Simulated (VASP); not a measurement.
# YIr2 (Imma) in VASP: notebook

YIr2 is run at these levels: PBEsol; tasks: single point.

All numbers are computed with VASP 6.6.1; they aren't measurements. Logs are shortened: lines on timing, memory, paths and dates and some standing lists are left out, and cuts for length are marked.

## 1. The cell of the first run

Symmetry: Imma, No. 74, orthorhombic system. The conventional cell has a = 5.219 Å, b = 5.318 Å, c = 7.521 Å, α = 90.00°, β = 90.00°, γ = 90.00°. Y (site symmetry mm2) has 12 Ir at 3.08 to 3.12 Å and 4 Y at 3.22 to 3.26 Å within 4.0 Å. Within 3.4 Å of Ir (site symmetry 2/m) lie 6 Ir at 2.61 to 2.65 Å and 6 Y at 3.11 Å. Ir (site symmetry 2/m) has 6 Ir at 2.65 to 2.66 Å and 6 Y at 3.08 to 3.12 Å within 3.5 Å.

## 2. Single point, PBEsol (uniaxial strain along a: -1.5 %)

INCAR reads:

```
  PREC = Accurate
  ENCUT = 520
  EDIFF = 1E-6
  ISMEAR = 0
  SIGMA = 0.1
  LREAL = False
  LASPH = True
  NELM = 80
  ALGO = Fast
  ISIF = 2
  LWAVE = False
  LCHARG = True
  GGA = PS
  LELF = True
  LVHAR = True
  NBANDS = 38
```

KPOINTS reads:

```
regular mesh
0
Gamma
  8 8 8
```

POSCAR reads:

```
YIr2
1.0
    0.0000000000      3.6903797221      3.6903797221
    3.7606280671     -0.0351241725      3.7255038946
    3.7606280671      3.7255038946     -0.0351241725
Y Ir
2 4
Direct
    0.5000000000      0.5000000000      0.5000000000
    0.7500000000      0.7500000000      0.7500000000
    0.1250000000      0.1250000000      0.1250000000
    0.6250000000      0.1250000000      0.1250000000
    0.1250000000      0.1250000000      0.6250000000
    0.1250000000      0.6250000000      0.1250000000
```

Potentials or basis: VASP PAW PBE potentials, release 64 (Y_sv, Ir).

On the command line:

```console
cat potpaw_PBE.64/Y_sv/POTCAR potpaw_PBE.64/Ir/POTCAR > POTCAR
mpirun -np 1 vasp_std > vasp.out
```

OUTCAR:

```text
PREC = Accurate
   ENCUT = 520
   EDIFF = 1E-6
   ISMEAR = 0
   LREAL = False
   LASPH = True
   NELM = 80
   ISIF = 2
   GGA = PS

 ion  position               nearest neighbor table
   1  0.500  0.500  0.500-   5 3.08   6 3.08   5 3.08   6 3.08   4 3.11   3 3.11   4 3.11   3 3.11
                             4 3.11   3 3.11   6 3.12   5 3.12   2 3.22   2 3.22   2 3.26   2 3.26
   2  0.750  0.750  0.750-   5 3.08   6 3.08   5 3.08   6 3.08   3 3.11   4 3.11   4 3.11   3 3.11
                             4 3.11   3 3.11   5 3.12   6 3.12   1 3.22   1 3.22   1 3.26   1 3.26
   3  0.125  0.125  0.125-   4 2.61   4 2.61   6 2.65   5 2.65   6 2.65   5 2.65   1 3.11   2 3.11
                             2 3.11   1 3.11   1 3.11   2 3.11
   4  0.625  0.125  0.125-   3 2.61   3 2.61   6 2.65   5 2.65   5 2.65   6 2.65   2 3.11   2 3.11
                             1 3.11   1 3.11   2 3.11   1 3.11
   5  0.125  0.125  0.625-   3 2.65   3 2.65   4 2.65   4 2.65   6 2.66   6 2.66   1 3.08   2 3.08
                             2 3.08   1 3.08   1 3.12   2 3.12
   6  0.125  0.625  0.125-   3 2.65   3 2.65   4 2.65   4 2.65   5 2.66   5 2.66   2 3.08   1 3.08
                             1 3.08   2 3.08   2 3.12   1 3.12

  LATTYP: Found a body centered orthorhombic cell.
 ALAT       =     5.2189850533
 B/A-ratio  =     1.0190355330
 C/A-ratio  =     1.4411338713

  Lattice vectors:

 A1 = (  -3.7606280671,   0.0351241725,  -3.7255038946)
 A2 = (  -3.7606280671,  -0.0351241725,   3.7255038946)
 A3 = (   3.7606280671,   3.7255038946,  -0.0351241725)

Analysis of symmetry for initial positions (statically):
=====================================================================
 Subroutine PRICEL returns:
 Original cell was already a primitive cell.

 Routine SETGRP: Setting up the symmetry group for a
 body centered orthorhombic supercell.

 Subroutine GETGRP returns: Found  8 space group operations
 (whereof  4 operations were pure point group operations)
 out of a pool of  8 trial point group operations.

The static configuration has the point symmetry C_2v.
 The point group associated with its full space group is D_2h.

Analysis of symmetry for dynamics (positions and initial velocities):
=====================================================================
 Subroutine PRICEL returns:
 Original cell was already a primitive cell.

 Routine SETGRP: Setting up the symmetry group for a
 body centered orthorhombic supercell.

 Subroutine GETGRP returns: Found  8 space group operations
 (whereof  4 operations were pure point group operations)
 out of a pool of  8 trial point group operations.

The dynamic configuration has the point symmetry C_2v.
 The point group associated with its full space group is D_2h.

 Subroutine INISYM returns: Found  8 space group operations
 (whereof  4 operations are pure point group operations),
 and found     1 'primitive' translations

----------------------------------------------------------------------------------------

                                     Primitive cell

  volume of cell :     104.3811

  direct lattice vectors                    reciprocal lattice vectors
     0.000000000  3.690379722  3.690379722    -0.132956514  0.135487413  0.135487413
     3.760628067 -0.035124173  3.725503895     0.132956514 -0.132956514  0.132956514
     3.760628067  3.725503895 -0.035124173     0.132956514  0.132956514 -0.132956514

  length of vectors
     5.218985053  5.293669468  5.293669468     0.233219023  0.230287438  0.230287438

  position of ions in fractional coordinates (direct lattice)
     0.500000000  0.500000000  0.500000000
     0.750000000  0.750000000  0.750000000
     0.125000000  0.125000000  0.125000000
     0.625000000  0.125000000  0.125000000
     0.125000000  0.125000000  0.625000000
     0.125000000  0.625000000  0.125000000

  ion indices of the primitive-cell ions
   primitive index   ion index
                 1           1
                 2           2
                 3           3
                 4           4
                 5           5
                 6           6

----------------------------------------------------------------------------------------

 KPOINTS: regular mesh

Automatic generation of k-mesh.
 Grid dimensions read from file:
 generate k-points for:    8    8    8

 Generating k-lattice:

  Cartesian coordinates                     Fractional coordinates (reciprocal lattice)
    -0.016619564  0.016935927  0.016935927     0.125000000  0.000000000  0.000000000
     0.016619564 -0.016619564  0.016619564     0.000000000  0.125000000 -0.000000000
     0.016619564  0.016619564 -0.016619564     0.000000000 -0.000000000  0.125000000

  Length of vectors
     0.029152378  0.028785930  0.028785930

  Shift w.r.t. Gamma in fractional coordinates (k-lattice)
     0.000000000  0.000000000  0.000000000

 Subroutine IBZKPT returns following result:
 ===========================================

 Found     95 irreducible k-points:

 Following reciprocal coordinates:
            Coordinates               Weight
  0.000000  0.000000  0.000000      1.000000
  0.125000  0.000000  0.000000      4.000000
  0.250000  0.000000  0.000000      4.000000
  0.375000  0.000000  0.000000      4.000000
  0.500000  0.000000  0.000000      2.000000
  0.000000  0.125000  0.000000      4.000000
[... 16 lines left out ...]
  0.125000  0.375000 -0.000000      8.000000
  0.250000  0.375000  0.000000      8.000000
 [... further k-points ...]
   k-points           NKPTS =     95   k-points in BZ     NKDIM =     95   number of bands    NBANDS=     38
   number of dos      NEDOS =    301   number of ions     NIONS =      6
   total plane-waves  NPLWV =  64000
   dimension x,y,z NGX =    40 NGY =   40 NGZ =   40
   dimension x,y,z NGXF=    80 NGYF=   80 NGZF=   80
   ions per type =               2   4
   NGX,Y,Z   is equivalent  to a cutoff of  12.74, 12.56, 12.56 a.u.
   NGXF,Y,Z  is equivalent  to a cutoff of  25.48, 25.12, 25.12 a.u.
 SYSTEM =  unknown system
   PREC   = accura    normal or accurate (medium, high low for compatibility)
   ISTART =      0    job   : 0-new  1-cont  2-samecut
   ICHARG =      2    charge: 1-file 2-atom 10-const
   ISPIN  =      1    spin polarized calculation?
   LNONCOLLINEAR =      F non collinear calculations
   LSORBIT =      F    spin-orbit coupling
   LASPH  =      T    aspherical Exc in radial PAW
   ENCUT  =  520.0 eV  38.22 Ry    6.18 a.u.   9.70  9.84  9.84*2*pi/ulx,y,z
   NELM   =     80;   NELMIN=  2; NELMDL= -5     # of ELM steps
   EDIFF  = 0.1E-05   stopping-criterion for ELM
   LREAL  =      F    real-space projection
   EDIFFG = 0.1E-04   stopping-criterion for IOM
   NSW    =      0    number of steps for IOM
   IBRION =     -1    ionic relax: 0-MD 1-quasi-New 2-CG
   NFREE  =      0    steps in history (QN), initial steepest desc. (CG)
   ISIF   =      2    stress and relaxation
   ISYM   =      2    0-nonsym 1-usesym 2-fastsym
   POTIM  = 0.5000    time-step for ionic-motion
   TEBEG  =    0.0;   TEEND  =   0.0 temperature during run
   PSTRESS=    0.0 pullay stress
   NELECT =      58.0000    total number of electrons
   NUPDOWN=      -1.0000    fix difference up-down
   EMIN   =  10.00;   EMAX   =-10.00  energy-range for DOS
   EFERMI =   0.00;   METHOD = LEGACY
   ISMEAR =     0;   SIGMA  =   0.10  broadening in eV -4-tet -1-fermi 0-gaus
   EFERMI_NEDOS =   21; number of points for ismear=-14 and -15
   IALGO  =     68    algorithm
   IMIX   =      4    mixing-type and parameters
     AMIX     =   0.40;   BMIX     =  1.00
     AMIX_MAG =   1.60;   BMIX_MAG =  1.00
  volume/ion in A,a.u.               =      17.40       117.40
  Fermi-wavevector in a.u.,A,eV,Ry     =   1.345892  2.543367 24.645938  1.811425
  Thomas-Fermi vector in A             =   2.473768
   LORBIT       =      0    0 simple, 1 ext, 2 COOP (PROOUT), +10 PAW based schemes
   GGA     = PS    functional components
   LHFCALC =     F    Hartree Fock is set to
   AEXX    =    0.0000 exact exchange contribution
   IVDW    =     0    specifies the selected vdW correction
   LEPSILON=     F    determine dielectric tensor
   LRPA    =     F    only Hartree local field effects (RPA)
 non-spin polarized calculation
 RMM-DIIS sequential band-by-band and
 Gauss-broadening in eV      SIGMA  =   0.10
  energy-cutoff  :      520.00
  volume of cell :      104.38
 maximum number of plane-waves:      2832
   NGX = 19   NGY = 19   NGZ = 19

 number of electron      57.9999998 magnetization

 Free energy of the ion-electron system (eV)
  ---------------------------------------------------
  ext. energy  EPLUGINS =         0.00000000
  ---------------------------------------------------
  free energy    TOTEN  =       -57.71743528 eV

  energy without entropy =      -57.70306747  energy(sigma->0) =      -57.71025138

 E-fermi :   7.2981     XC(G=0): -12.6352

 val. band max:        7.2899820191   @ k =   0.0000   0.1250   0.1250
 cond. band min:       7.3038988025   @ k =   0.2500   0.1250   0.0000
 fundamental gap:      0.0139167834
 Fermi energy:         7.2981128838

 k-point     1 :       0.0000    0.0000    0.0000
  band No.  band energies     occupation
      1     -34.7642      2.00000
      2     -34.6087      2.00000
      3     -15.0439      2.00000
      4     -15.0286      2.00000
      5     -15.0027      2.00000
      6     -14.6174      2.00000
[... 30 lines left out ...]
     37      10.1830      0.00000
     38      10.2116      0.00000

 k-point     2 :       0.1250    0.0000    0.0000
  band No.  band energies     occupation
      1     -34.7594      2.00000
      2     -34.6134      2.00000
      3     -15.0439      2.00000
      4     -15.0295      2.00000
      5     -15.0081      2.00000
      6     -14.6136      2.00000
[... 30 lines left out ...]
     37      10.1219      0.00000
     38      10.5805      0.00000
[... 859 lines left out ...]
     37      10.4757      0.00000
     38      11.5165      0.00000

 k-point    24 :       0.2500    0.3750    0.0000
  band No.  band energies     occupation
      1     -34.7281      2.00000
      2     -34.6440      2.00000
      3     -15.0945      2.00000
      4     -15.0807      2.00000
      5     -14.9198      2.00000
      6     -14.7240      2.00000
[... 30 lines left out ...]
     37      10.7483      0.00000
     38      12.1710      0.00000

 [... further k-points ...]

------------------------ aborting loop because EDIFF is reached ----------------------------------------

  FORCE on cell =-STRESS in cart. coord.  units (eV):
  Direction    XX          YY          ZZ          XY          YZ          ZX
  --------------------------------------------------------------------------------------
  -------------------------------------------------------------------------------------
  Total        0.6352091      1.5757932      1.5757932      0.0000000      1.5076629      0.0000000
  in kB        9.7500196     24.1873331     24.1873331      0.0000000     23.1415804      0.0000000
  external PRESSURE =      19.3748953 kB  Pullay stress =       0.0000000 kB

 VOLUME and BASIS-vectors are now :
 -----------------------------------------------------------------------------
  energy-cutoff  :      520.00
  volume of cell :      104.38
      direct lattice vectors                 reciprocal lattice vectors
     0.000000000  3.690379722  3.690379722    -0.132956514  0.135487413  0.135487413
     3.760628067 -0.035124173  3.725503895     0.132956514 -0.132956514  0.132956514
     3.760628067  3.725503895 -0.035124173     0.132956514  0.132956514 -0.132956514

 POSITION                                       TOTAL-FORCE (eV/Angst)
 -----------------------------------------------------------------------------------
      3.76063      3.69038      3.69038        -0.070813     -0.000000     -0.000000
      5.64094      5.53557      5.53557         0.070813      0.000000      0.000000
      0.94016      0.92259      0.92259        -0.000000      0.000000     -0.000000
      0.94016      2.76778      2.76778         0.000000      0.000000     -0.000000
      2.82047      2.78535      0.90503         0.000000      0.000000     -0.000000
      2.82047      0.90503      2.78535         0.000000     -0.000000     -0.000000
 -----------------------------------------------------------------------------------
    total drift:                               -0.000000     -0.000000      0.000000

  FREE ENERGIE OF THE ION-ELECTRON SYSTEM (eV)
  ---------------------------------------------------
  free  energy   TOTEN  =       -57.7174352785 eV

  energy  without entropy=      -57.7030674736  energy(sigma->0) =      -57.71025138
```

Wall time 14 min (1 thread of Intel Xeon 8259CL, shared host); peak memory 0.49 GiB.

Results:

| Item | Value |
| --- | --- |
| Free energy | -57.7174 eV |
| Pressure | 1.9 GPa |
| Largest force | 0.071 eV/Å |
| Band gap on the k mesh | zero (bands 29 and 30 overlap by 0.59 eV) |

Forces in eV/Å, atoms in the order of the input:
```
Y   -0.071  0.000  0.000
Y    0.071  0.000  0.000
Ir   0.000  0.000  0.000
Ir   0.000  0.000  0.000
Ir   0.000  0.000  0.000
Ir   0.000  0.000  0.000
```

Stress tensor (GPa, compression positive):
```
0.98 0.00 0.00
0.00 2.42 2.31
0.00 2.31 2.42
```

Levels at points of the mesh, in eV from the Fermi level:
```
           k point  band 26  band 27  band 28  band 29  band 30  band 31  band 32  band 33
(0.00, 0.00, 0.00)    -0.64    -0.60    -0.50    -0.06    -0.01     0.12     1.13     2.32
(0.50, 0.00, 0.00)    -0.82    -0.80    -0.30    -0.29     1.08     1.09     1.15     1.65
(0.00, 0.50, 0.00)    -0.75    -0.68    -0.28    -0.17     1.08     1.13     1.16     1.67
(0.50, 0.50, 0.00)    -2.50    -0.66    -0.66    -0.54    -0.54     0.65     0.65     2.60
(0.00, 0.50, 0.50)    -2.45    -0.68    -0.58    -0.50    -0.39     0.55     0.71     2.52
```

Caveat: the cell differs from its parent crystal (uniaxial strain along a: -1.5 %); the PAW data sets were made with another functional, which shifts forces and pressure a little; spin-orbit coupling is left out, which moves the levels of the heavy elements.

## 3. Single point, PBEsol (uniaxial strain along a: +1.5 %)

INCAR reads:

```
ALGO = Fast ; EDIFF = 1E-6
ENCUT = 520 ; GGA = PS
ISIF = 2 ; ISMEAR = 0
LASPH = True ; LCHARG = False
LREAL = False ; LWAVE = False
NBANDS = 38 ; NELM = 60
PREC = Accurate ; SIGMA = 0.1
```

KPOINTS reads:

```
k-points
0
Gamma
  8 8 8
```

Changes to POSCAR since step 2:

```diff
@@ -2,5 +2,5 @@
 1.0
-    0.0000000000      3.6903797221      3.6903797221
-    3.7606280671     -0.0351241725      3.7255038946
-    3.7606280671      3.7255038946     -0.0351241725
+    0.0000000000      3.8027770740      3.8027770740
+    3.7325287291      0.0351241725      3.7676529016
+    3.7325287291      3.7676529016      0.0351241725
 Y Ir
```

Potentials or basis: VASP PAW PBE potentials, release 64 (Y_sv, Ir).

On the command line:

```console
cat potpaw_PBE.64/Y_sv/POTCAR potpaw_PBE.64/Ir/POTCAR > POTCAR
mpirun -np 1 vasp_std > vasp.out
```

Run time: 16 min. Hardware: 1 thread of Intel Xeon 8259CL, shared host; peak memory 0.5 GiB.

It converged, with:

- Free energy: -57.7208 eV
- Pressure: -1.4 GPa
- Largest force: 0.076 eV/Å
- Band gap on the k mesh: zero (bands 29 and 30 overlap by 0.57 eV)

Forces in eV/Å, atoms in the order of the input:
```
Y    0.076  0.000  0.000
Y   -0.076  0.000  0.000
Ir   0.000  0.000  0.000
Ir   0.000  0.000  0.000
Ir   0.000  0.000  0.000
Ir   0.000  0.000  0.000
```

Stress tensor (GPa, compression positive):
```
-0.46  0.00  0.00
 0.00 -1.83 -2.20
 0.00 -2.20 -1.83
```

Levels at points of the mesh, in eV from the Fermi level:
| k point | band 26 | band 27 | band 28 | band 29 | band 30 | band 31 | band 32 | band 33 |
| --- | --- | --- | --- | --- | --- | --- | --- | --- |
| (0.00, 0.00, 0.00) | -0.59 | -0.57 | -0.54 | -0.07 | 0.04 | 0.09 | 1.10 | 2.21 |
| (0.50, 0.00, 0.00) | -0.74 | -0.73 | -0.23 | -0.22 | 1.11 | 1.12 | 1.13 | 1.67 |
| (0.00, 0.50, 0.00) | -0.79 | -0.73 | -0.33 | -0.24 | 1.07 | 1.09 | 1.14 | 1.62 |
| (0.50, 0.50, 0.00) | -2.46 | -0.60 | -0.60 | -0.49 | -0.49 | 0.62 | 0.62 | 2.55 |
| (0.00, 0.50, 0.50) | -2.42 | -0.74 | -0.64 | -0.57 | -0.45 | 0.57 | 0.72 | 2.52 |

Caveat: the cell differs from its parent crystal (uniaxial strain along a: +1.5 %); the PAW data sets were made with another functional, which shifts forces and pressure a little; spin-orbit coupling is left out, which moves the levels of the heavy elements.
